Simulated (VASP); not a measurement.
# NiRh (R-3m) in VASP: notebook, part 3 of 3

VASP 6.6.1. The steps go on from the part before.

## 5. Single point, PBEsol, collinear spin, ferromagnetic start

File INCAR:

```
SYSTEM = NiRh
ALGO     = Normal         ! electronic algorithm
EDIFF    = 1E-6           ! SCF threshold, eV
ENCUT    = 520            ! plane-wave cutoff, eV
GGA      = PS             ! functional
ISIF     = 2              ! what is computed and relaxed
ISMEAR   = -1             ! smearing method
ISPIN    = 2              ! spin polarisation
LASPH    = .True.         ! aspherical terms in the spheres
LCHARG   = .False.        ! write CHGCAR
LMAXMIX  = 4              ! l up to which the mixer works
LORBIT   = 11             ! projections on sites
LREAL    = .False.        ! projectors in reciprocal space
LWAVE    = .False.        ! write WAVECAR
MAGMOM   = 0.895 0.375    ! initial moments
NBANDS   = 24             ! bands
NELM     = 150            ! most SCF steps
NUPDOWN  = 1.27           ! fixed moment
PREC     = Accurate       ! precision mode
SIGMA    = 0.05           ! smearing width, eV
```

File KPOINTS:

```
k-points
0
Gamma
  15 15 15
  0 0 0
```

File POSCAR:

```
NiRh
1.0
    1.3141283400      0.7587123509      4.1117064147
   -1.3141283400      0.7587123509      4.1117064147
    0.0000000000     -1.5174247017      4.1117064147
Ni Rh
1 1
Direct
    0.0000000000      0.0000000000      0.0000000000
    0.5000000000      0.5000000000      0.5000000000
```

Potentials or basis: VASP PAW PBE potentials, release 64 (Ni, Rh_pv).

Command:

```
$ cat potpaw_PBE.64/Ni/POTCAR potpaw_PBE.64/Rh_pv/POTCAR > POTCAR
$ mpirun -np 1 vasp_std > vasp.out
```

OUTCAR:

```text
SYSTEM = NiRh
   EDIFF = 1E-6
   ENCUT = 520
   GGA = PS
   ISIF = 2
   ISMEAR = -1
   ISPIN = 2
   LASPH = .True.
   LORBIT = 11
   LREAL = .False.
   NELM = 150
   NUPDOWN = 1.27
   PREC = Accurate

 ion  position               nearest neighbor table
   1  0.000  0.000  0.000-   2 2.56   2 2.56   2 2.56   2 2.56   2 2.56   2 2.56
   2  0.500  0.500  0.500-   1 2.56   1 2.56   1 2.56   1 2.56   1 2.56   1 2.56

  LATTYP: Found a trigonal (rhomboedric) cell.
 ALAT       =     4.3827739351
 COS(alpha) =     0.8201926594

  Lattice vectors:

 A1 = (   1.3141283400,   0.7587123509,   4.1117064147)
 A2 = (  -1.3141283400,   0.7587123509,   4.1117064147)
 A3 = (   0.0000000000,  -1.5174247017,   4.1117064147)

Analysis of symmetry for initial positions (statically):
=====================================================================
 Subroutine PRICEL returns:
 Original cell was already a primitive cell.

 Routine SETGRP: Setting up the symmetry group for a
 trigonal (rhombohedral) supercell.

 Subroutine GETGRP returns: Found 12 space group operations
 (whereof 12 operations were pure point group operations)
 out of a pool of 12 trial point group operations.

The static configuration has the point symmetry D_3d.

Analysis of symmetry for dynamics (positions and initial velocities):
=====================================================================
 Subroutine PRICEL returns:
 Original cell was already a primitive cell.

 Routine SETGRP: Setting up the symmetry group for a
 trigonal (rhombohedral) supercell.

 Subroutine GETGRP returns: Found 12 space group operations
 (whereof 12 operations were pure point group operations)
 out of a pool of 12 trial point group operations.

The dynamic configuration has the point symmetry D_3d.

Analysis of structural, dynamic, and magnetic symmetry:
=====================================================================
 Subroutine PRICEL returns:
 Original cell was already a primitive cell.

 Routine SETGRP: Setting up the symmetry group for a
 trigonal (rhombohedral) supercell.

 Subroutine GETGRP returns: Found 12 space group operations
 (whereof 12 operations were pure point group operations)
 out of a pool of 12 trial point group operations.

The overall configuration has the point symmetry D_3d.

 Subroutine INISYM returns: Found 12 space group operations
 (whereof 12 operations are pure point group operations),
 and found     1 'primitive' translations

----------------------------------------------------------------------------------------

                                     Primitive cell

  volume of cell :      24.5973

  direct lattice vectors                    reciprocal lattice vectors
     1.314128340  0.758712351  4.111706415     0.380480342  0.219670428  0.081069342
    -1.314128340  0.758712351  4.111706415    -0.380480342  0.219670428  0.081069342
     0.000000000 -1.517424702  4.111706415     0.000000000 -0.439340856  0.081069342

  length of vectors
     4.382773935  4.382773935  4.382773935     0.446757905  0.446757905  0.446757905

  position of ions in fractional coordinates (direct lattice)
     0.000000000  0.000000000  0.000000000
     0.500000000  0.500000000  0.500000000

  ion indices of the primitive-cell ions
   primitive index   ion index
[... 61 lines left out ...]
   ions per type =               1   1
   NGX,Y,Z   is equivalent  to a cutoff of  13.66, 13.66, 13.66 a.u.
   NGXF,Y,Z  is equivalent  to a cutoff of  27.31, 27.31, 27.31 a.u.
 SYSTEM =  NiRh
   PREC   = accura    normal or accurate (medium, high low for compatibility)
   ISTART =      0    job   : 0-new  1-cont  2-samecut
   ICHARG =      2    charge: 1-file 2-atom 10-const
   ISPIN  =      2    spin polarized calculation?
   LNONCOLLINEAR =      F non collinear calculations
   LSORBIT =      F    spin-orbit coupling
   LASPH  =      T    aspherical Exc in radial PAW
   ENCUT  =  520.0 eV  38.22 Ry    6.18 a.u.   8.15  8.15  8.15*2*pi/ulx,y,z
   NELM   =    150;   NELMIN=  2; NELMDL= -5     # of ELM steps
   EDIFF  = 0.1E-05   stopping-criterion for ELM
   LREAL  =      F    real-space projection
   EDIFFG = 0.1E-04   stopping-criterion for IOM
   NSW    =      0    number of steps for IOM
   IBRION =     -1    ionic relax: 0-MD 1-quasi-New 2-CG
   NFREE  =      0    steps in history (QN), initial steepest desc. (CG)
   ISIF   =      2    stress and relaxation
   ISYM   =      2    0-nonsym 1-usesym 2-fastsym
   POTIM  = 0.5000    time-step for ionic-motion
   TEBEG  =    0.0;   TEEND  =   0.0 temperature during run
   PSTRESS=    0.0 pullay stress
   NELECT =      25.0000    total number of electrons
   NUPDOWN=       1.2700    fix difference up-down
   EMIN   =  10.00;   EMAX   =-10.00  energy-range for DOS
   EFERMI =   0.00;   METHOD = LEGACY
   ISMEAR =    -1;   SIGMA  =   0.05  broadening in eV -4-tet -1-fermi 0-gaus
   EFERMI_NEDOS =   21; number of points for ismear=-14 and -15
   IALGO  =     38    algorithm
   IMIX   =      4    mixing-type and parameters
     AMIX     =   0.40;   BMIX     =  1.00
     AMIX_MAG =   1.60;   BMIX_MAG =  1.00
  volume/ion in A,a.u.               =      12.30        83.00
  Fermi-wavevector in a.u.,A,eV,Ry     =   1.645983  3.110457 36.861731  2.709261
  Thomas-Fermi vector in A             =   2.735688
   LORBIT       =     11    0 simple, 1 ext, 2 COOP (PROOUT), +10 PAW based schemes
   GGA     = PS    functional components
   LHFCALC =     F    Hartree Fock is set to
   AEXX    =    0.0000 exact exchange contribution
   IVDW    =     0    specifies the selected vdW correction
   LEPSILON=     F    determine dielectric tensor
   LRPA    =     F    only Hartree local field effects (RPA)
 spin polarized calculation
  energy-cutoff  :      520.00
  volume of cell :       24.60
 maximum number of plane-waves:       675
 NGX is ok and might be reduce to    36
   NGX = 17   NGY = 17   NGZ = 17

 number of electron      25.0000004 magnetization       1.2700001

 Free energy of the ion-electron system (eV)
  ---------------------------------------------------
  ext. energy  EPLUGINS =         0.00000000
  ---------------------------------------------------
  free energy    TOTEN  =       -14.14088834 eV

  energy without entropy =      -14.11392281  energy(sigma->0) =      -14.12740557

 E-fermi :  10.5596     XC(G=0): -13.8642

 val. band max:       10.6228300227   @ k =   0.4667   0.4667   0.1333
 cond. band min:      10.5596690779   @ k =   0.4000   0.2667   0.2000
 fundamental gap:     -0.0631609447
 Fermi energy:        10.6288969744

 spin component 1

 k-point     1 :       0.0000    0.0000    0.0000
  band No.  band energies     occupation
      1     -36.1042      1.00000
      2     -35.8036      1.00000
      3     -35.8036      1.00000
      4       2.1011      1.00000
      5       4.8209      1.00000
      6       7.3667      1.00000
[... 637 lines left out ...]
     23      34.3035      0.00000
     24      35.9264      0.00000

 [... further k-points ...]

 spin component 2

 k-point     1 :       0.0000    0.0000    0.0000
  band No.  band energies     occupation
      1     -35.6460      1.00000
      2     -35.4093      1.00000
      3     -35.4093      1.00000
      4       2.1520      1.00000
      5       5.1062      1.00000
      6       7.7440      1.00000
[... 637 lines left out ...]
     23      34.4076      0.00000
     24      36.0052      0.00000

 [... further k-points ...]
[... 5 lines left out ...]
  --------------------------------------------------------------------------------------
  -------------------------------------------------------------------------------------
  Total       -0.4425464     -0.4425464      0.3706252      0.0000000      0.0000000      0.0000000
  in kB      -28.8257851    -28.8257851     24.1411073      0.0000000      0.0000000      0.0000000
  external PRESSURE =     -11.1701543 kB  Pullay stress =       0.0000000 kB

 VOLUME and BASIS-vectors are now :
 -----------------------------------------------------------------------------
  energy-cutoff  :      520.00
  volume of cell :       24.60
      direct lattice vectors                 reciprocal lattice vectors
     1.314128340  0.758712351  4.111706415     0.380480342  0.219670428  0.081069342
    -1.314128340  0.758712351  4.111706415    -0.380480342  0.219670428  0.081069342
     0.000000000 -1.517424702  4.111706415     0.000000000 -0.439340856  0.081069342

 POSITION                                       TOTAL-FORCE (eV/Angst)
 -----------------------------------------------------------------------------------
      0.00000      0.00000      0.00000        -0.000000      0.000000     -0.000000
      0.00000      0.00000      6.16756         0.000000     -0.000000      0.000000
 -----------------------------------------------------------------------------------
    total drift:                                0.000000     -0.000000      0.000000

  FREE ENERGIE OF THE ION-ELECTRON SYSTEM (eV)
  ---------------------------------------------------
  free  energy   TOTEN  =       -14.1408883396 eV

  energy  without entropy=      -14.1139228078  energy(sigma->0) =      -14.12740557

 total charge

# of ion       s       p       d       tot
------------------------------------------
    1        0.479   0.488   8.289   9.256
    2        0.434   6.321   7.110  13.866
--------------------------------------------------
tot          0.914   6.809  15.400  23.122

 magnetization (x)

# of ion       s       p       d       tot
------------------------------------------
    1       -0.003  -0.012   0.782   0.768
    2       -0.001  -0.004   0.516   0.511
--------------------------------------------------
tot         -0.004  -0.016   1.299   1.279
```

Wall time 18 min (1 thread of Intel Xeon Platinum 8259CL at 2.50GHz (Skylake/Cascade Lake), shared host); peak memory 0.49 GiB.

Results:

```
Free energy                                           : -14.1409 eV
Pressure                                              : -1.1 GPa
Net moment                                            : 1.27 μB per cell
Site moments                                          : Ni +0.77; Rh +0.51 μB
Valence electrons inside the program's atomic spheres : Ni 9.26; Rh 13.87
```

Caveat: the PAW data sets were made with another functional, which shifts forces and pressure a little; the total moment is fixed, so each spin has its own Fermi level.

## 6. Summary

```csv
fixed moment (μB),pressure (GPa),moment (μB)
0.39,-3.3,0.39
0.59,-3.0,0.59
0.88,-2.4,0.88
1.27,-1.1,1.27
```

Alike in all rows: task single point; level PBEsol; potentials or basis VASP PAW PBE potentials, release 64 (Ni, Rh_pv); spin collinear, ferromagnetic start; cell as given; k mesh 15 × 15 × 15; cutoff (eV) 520; smearing fermi-dirac 0.05 eV.

Caveats: the PAW data sets were made with another functional, which shifts forces and pressure a little; the total moment is fixed, so each spin has its own Fermi level.

Total energies depend on the potentials used, so only differences within one code and one set of settings carry meaning.
